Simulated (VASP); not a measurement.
# Ti2CN (R-3m) in VASP: further runs

The runs below take Ti2CN through single point, with r2SCAN.

Program: VASP 6.6.1. These are calculated values, not measurements. Logs are shortened: lines on timing, memory, paths and dates and some standing lists are left out, and cuts for length are marked.

## (1) The cell of the first run

The structure is trigonal, space group R-3m (No. 166). Conventional cell: a = 3.047 Å, b = 3.047 Å, c = 14.965 Å, α = 90.00°, β = 90.00°, γ = 120.00°. Ti (site symmetry 3m) has 3 C at 2.15 Å and 3 N at 2.16 Å within 2.8 Å. C (site symmetry -3m) has 6 Ti at 2.15 Å within 2.8 Å. Within 2.9 Å of N (site symmetry -3m) lie 6 Ti at 2.16 Å.

## (2) Single point, r2SCAN

Contents of POSCAR:

```
Ti2CN
1.0
    1.5236442656      0.8796775197      4.9883490359
   -1.5236442656      0.8796775197      4.9883490359
    0.0000000000     -1.7593550393      4.9883490359
Ti C N
2 1 1
Direct
    0.7492300000      0.7492300000      0.7492300000
    0.2507700000      0.2507700000      0.2507700000
    0.0000000000      0.0000000000      0.0000000000
    0.5000000000      0.5000000000      0.5000000000
```

Contents of INCAR.step1:

```
  ALGO = Normal
  EDIFF = 1E-4
  ENCUT = 520
  GGA = PE
  ISMEAR = -1
  LASPH = True
  LCHARG = False
  LREAL = False
  LWAVE = True
  NBANDS = 24
  NELM = 80
  PREC = Accurate
  SIGMA = 0.1
```

Contents of INCAR.step2:

```
  ALGO = Normal
  EDIFF = 1E-6
  ENCUT = 520
  ISIF = 2
  ISMEAR = -1
  ISTART = 1
  LASPH = True
  LCHARG = False
  LMIXTAU = True
  LREAL = False
  LWAVE = False
  METAGGA = R2SCAN
  NBANDS = 24
  NELM = 80
  PREC = Accurate
  SIGMA = 0.1
```

Contents of KPOINTS:

```
k-points
0
Gamma
  9 9 9
```

Potentials or basis: VASP PAW PBE potentials, release 64 (Ti_sv, C, N).

Run with:

```sh
$ cat potpaw_PBE.64/Ti_sv/POTCAR potpaw_PBE.64/C/POTCAR potpaw_PBE.64/N/POTCAR > POTCAR
$ cp INCAR.step1 INCAR
$ mpirun -np 1 vasp_std > vasp.out
$ cp INCAR.step2 INCAR
$ mpirun -np 1 vasp_std > vasp.out
```

OUTCAR:

```text
EDIFF = 1E-6
   ENCUT = 520
   ISIF = 2
   ISMEAR = -1
   ISTART = 1
   LASPH = True
   LREAL = False
   METAGGA = R2SCAN
   NELM = 80
   PREC = Accurate

 ion  position               nearest neighbor table
   1  0.749  0.749  0.749-   3 2.15   3 2.15   3 2.15   4 2.16   4 2.16   4 2.16
   2  0.251  0.251  0.251-   3 2.15   3 2.15   3 2.15   4 2.16   4 2.16   4 2.16
   3  0.000  0.000  0.000-   1 2.15   1 2.15   2 2.15   2 2.15   1 2.15   2 2.15
   4  0.500  0.500  0.500-   2 2.16   2 2.16   1 2.16   1 2.16   2 2.16   1 2.16

  LATTYP: Found a trigonal (rhomboedric) cell.
 ALAT       =     5.2895132565
 COS(alpha) =     0.8340541090

  Lattice vectors:

 A1 = (   1.5236442656,   0.8796775197,   4.9883490359)
 A2 = (  -1.5236442656,   0.8796775197,   4.9883490359)
 A3 = (   0.0000000000,  -1.7593550393,   4.9883490359)

Analysis of symmetry for initial positions (statically):
=====================================================================
 Subroutine PRICEL returns:
 Original cell was already a primitive cell.

 Routine SETGRP: Setting up the symmetry group for a
 trigonal (rhombohedral) supercell.

 Subroutine GETGRP returns: Found 12 space group operations
 (whereof 12 operations were pure point group operations)
 out of a pool of 12 trial point group operations.

The static configuration has the point symmetry D_3d.

Analysis of symmetry for dynamics (positions and initial velocities):
=====================================================================
 Subroutine PRICEL returns:
 Original cell was already a primitive cell.

 Routine SETGRP: Setting up the symmetry group for a
 trigonal (rhombohedral) supercell.

 Subroutine GETGRP returns: Found 12 space group operations
 (whereof 12 operations were pure point group operations)
 out of a pool of 12 trial point group operations.

The dynamic configuration has the point symmetry D_3d.

 Subroutine INISYM returns: Found 12 space group operations
 (whereof 12 operations are pure point group operations),
 and found     1 'primitive' translations

----------------------------------------------------------------------------------------

                                     Primitive cell

  volume of cell :      40.1158

[... 88 lines left out ...]
   LSORBIT =      F    spin-orbit coupling
   LASPH  =      T    aspherical Exc in radial PAW
   ENCUT  =  520.0 eV  38.22 Ry    6.18 a.u.   9.83  9.83  9.83*2*pi/ulx,y,z
   NELM   =     80;   NELMIN=  2; NELMDL=  0     # of ELM steps
   EDIFF  = 0.1E-05   stopping-criterion for ELM
   LREAL  =      F    real-space projection
   EDIFFG = 0.1E-04   stopping-criterion for IOM
   NSW    =      0    number of steps for IOM
   IBRION =     -1    ionic relax: 0-MD 1-quasi-New 2-CG
   NFREE  =      0    steps in history (QN), initial steepest desc. (CG)
   ISIF   =      2    stress and relaxation
   ISYM   =      2    0-nonsym 1-usesym 2-fastsym
   POTIM  = 0.5000    time-step for ionic-motion
   TEBEG  =    0.0;   TEEND  =   0.0 temperature during run
   PSTRESS=    0.0 pullay stress
   NELECT =      33.0000    total number of electrons
   NUPDOWN=      -1.0000    fix difference up-down
   EMIN   =  10.00;   EMAX   =-10.00  energy-range for DOS
   EFERMI =   0.00;   METHOD = LEGACY
   ISMEAR =    -1;   SIGMA  =   0.10  broadening in eV -4-tet -1-fermi 0-gaus
   EFERMI_NEDOS =   21; number of points for ismear=-14 and -15
   IALGO  =     38    algorithm
   IMIX   =      4    mixing-type and parameters
     AMIX     =   0.40;   BMIX     =  1.00
     AMIX_MAG =   1.60;   BMIX_MAG =  1.00
  volume/ion in A,a.u.               =      10.03        67.68
  Fermi-wavevector in a.u.,A,eV,Ry     =   1.533938  2.898722 32.014036  2.352965
  Thomas-Fermi vector in A             =   2.640935
   LORBIT       =      0    0 simple, 1 ext, 2 COOP (PROOUT), +10 PAW based schemes
   METAGGA = R2SCAN    functional components
   LHFCALC =     F    Hartree Fock is set to
   AEXX    =    0.0000 exact exchange contribution
   IVDW    =     0    specifies the selected vdW correction
   LEPSILON=     F    determine dielectric tensor
   LRPA    =     F    only Hartree local field effects (RPA)
 non-spin polarized calculation
  energy-cutoff  :      520.00
  volume of cell :       40.12
 maximum number of plane-waves:      1094
   NGX = 19   NGY = 19   NGZ = 19

 number of electron      33.0000001 magnetization

 Free energy of the ion-electron system (eV)
  ---------------------------------------------------
  ext. energy  EPLUGINS =         0.00000000
  ---------------------------------------------------
  free energy    TOTEN  =       -51.04617617 eV

  energy without entropy =      -51.00219574  energy(sigma->0) =      -51.02418595

 E-fermi :  10.5095     XC(G=0): -13.6155

 val. band max:       10.5057597571   @ k =   0.4444   0.0000  -0.0000
 cond. band min:      10.5252877268   @ k =  -0.2222  -0.3333   0.1111
 fundamental gap:      0.0195279697
 Fermi energy:        10.5094645952

 k-point     1 :       0.0000    0.0000    0.0000
  band No.  band energies     occupation
      1     -49.4782      2.00000
      2     -49.4001      2.00000
      3     -24.9815      2.00000
      4     -24.4880      2.00000
      5     -24.4880      2.00000
      6     -24.4448      2.00000
[... 637 lines left out ...]
     23      13.4892      0.00000
     24      14.8974      0.00000

 [... further k-points ...]

------------------------ aborting loop because EDIFF is reached ----------------------------------------

  FORCE on cell =-STRESS in cart. coord.  units (eV):
  Direction    XX          YY          ZZ          XY          YZ          ZX
  --------------------------------------------------------------------------------------
  -------------------------------------------------------------------------------------
  Total       -1.3230157     -1.3230190     -1.2071314      0.0000000     -0.0000000      0.0000000
  in kB      -52.8397087    -52.8398399    -48.2114256      0.0000000     -0.0000000      0.0000000
  external PRESSURE =     -51.2969914 kB  Pullay stress =       0.0000000 kB

 VOLUME and BASIS-vectors are now :
 -----------------------------------------------------------------------------
  energy-cutoff  :      520.00
  volume of cell :       40.12
      direct lattice vectors                 reciprocal lattice vectors
     1.523644266  0.879677520  4.988349036     0.328160589  0.189463369  0.066822376
    -1.523644266  0.879677520  4.988349036    -0.328160589  0.189463369  0.066822376
     0.000000000 -1.759355039  4.988349036     0.000000000 -0.378926738  0.066822376

 POSITION                                       TOTAL-FORCE (eV/Angst)
 -----------------------------------------------------------------------------------
      0.00000      0.00000     11.21226         0.000000     -0.000000     -0.064276
      0.00000      0.00000      3.75278         0.000000      0.000000      0.064276
      0.00000      0.00000      0.00000         0.000000     -0.000000     -0.000000
      0.00000      0.00000      7.48252         0.000000      0.000000      0.000000
 -----------------------------------------------------------------------------------
    total drift:                                0.000000      0.000000     -0.000000

  FREE ENERGIE OF THE ION-ELECTRON SYSTEM (eV)
  ---------------------------------------------------
  free  energy   TOTEN  =       -51.0461761651 eV

  energy  without entropy=      -51.0021957364  energy(sigma->0) =      -51.02418595
```

Wall time 15 min (1 thread of Intel Xeon 8259CL, shared host); peak memory 0.31 GiB.

What came out:

```
Free energy            : -51.0462 eV
Pressure               : -5.1 GPa
Largest force          : 0.064 eV/Å
Band gap on the k mesh : zero (an odd number of electrons rules out a gap without spin polarisation)
```

Forces on the atoms (eV/Å):
```
Ti   0.000  0.000 -0.064
Ti   0.000  0.000  0.064
C    0.000  0.000  0.000
N    0.000  0.000  0.000
```

Caveat: the cell stands under tension; the PAW data sets were made with another functional, which shifts forces and pressure a little.

[end of part 1 of 2]
